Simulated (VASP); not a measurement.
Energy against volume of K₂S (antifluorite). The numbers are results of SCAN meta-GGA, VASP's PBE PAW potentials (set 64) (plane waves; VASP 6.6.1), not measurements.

| V (Å³/atom) | E (eV/atom) |
|---|---|
| 31.473 | -10.01742 |
| 32.477 | -10.02486 |
| 33.482 | -10.02750 |
| 34.486 | -10.02607 |
| 35.490 | -10.02124 |

Fit a third-order Birch-Murnaghan equation of state.

```yaml
volume_per_atom: 33.60 Å^3/atom
bulk_modulus: 21.1 GPa
pressure_derivative_of_the_bulk_modulus: 4.75
lattice_constant_a: 7.388 Å
```

Measured: a 7.391 Å (computed value off by -0.0 %), as given by Syrotyuk et al., Condensed Matter Physics (2015), arXiv:1510.06546. The calculation is for a static lattice, while the measured a holds thermal and zero-point effects, which are part of the difference.

The compound is K2S in the antifluorite structure. It was relaxed first.
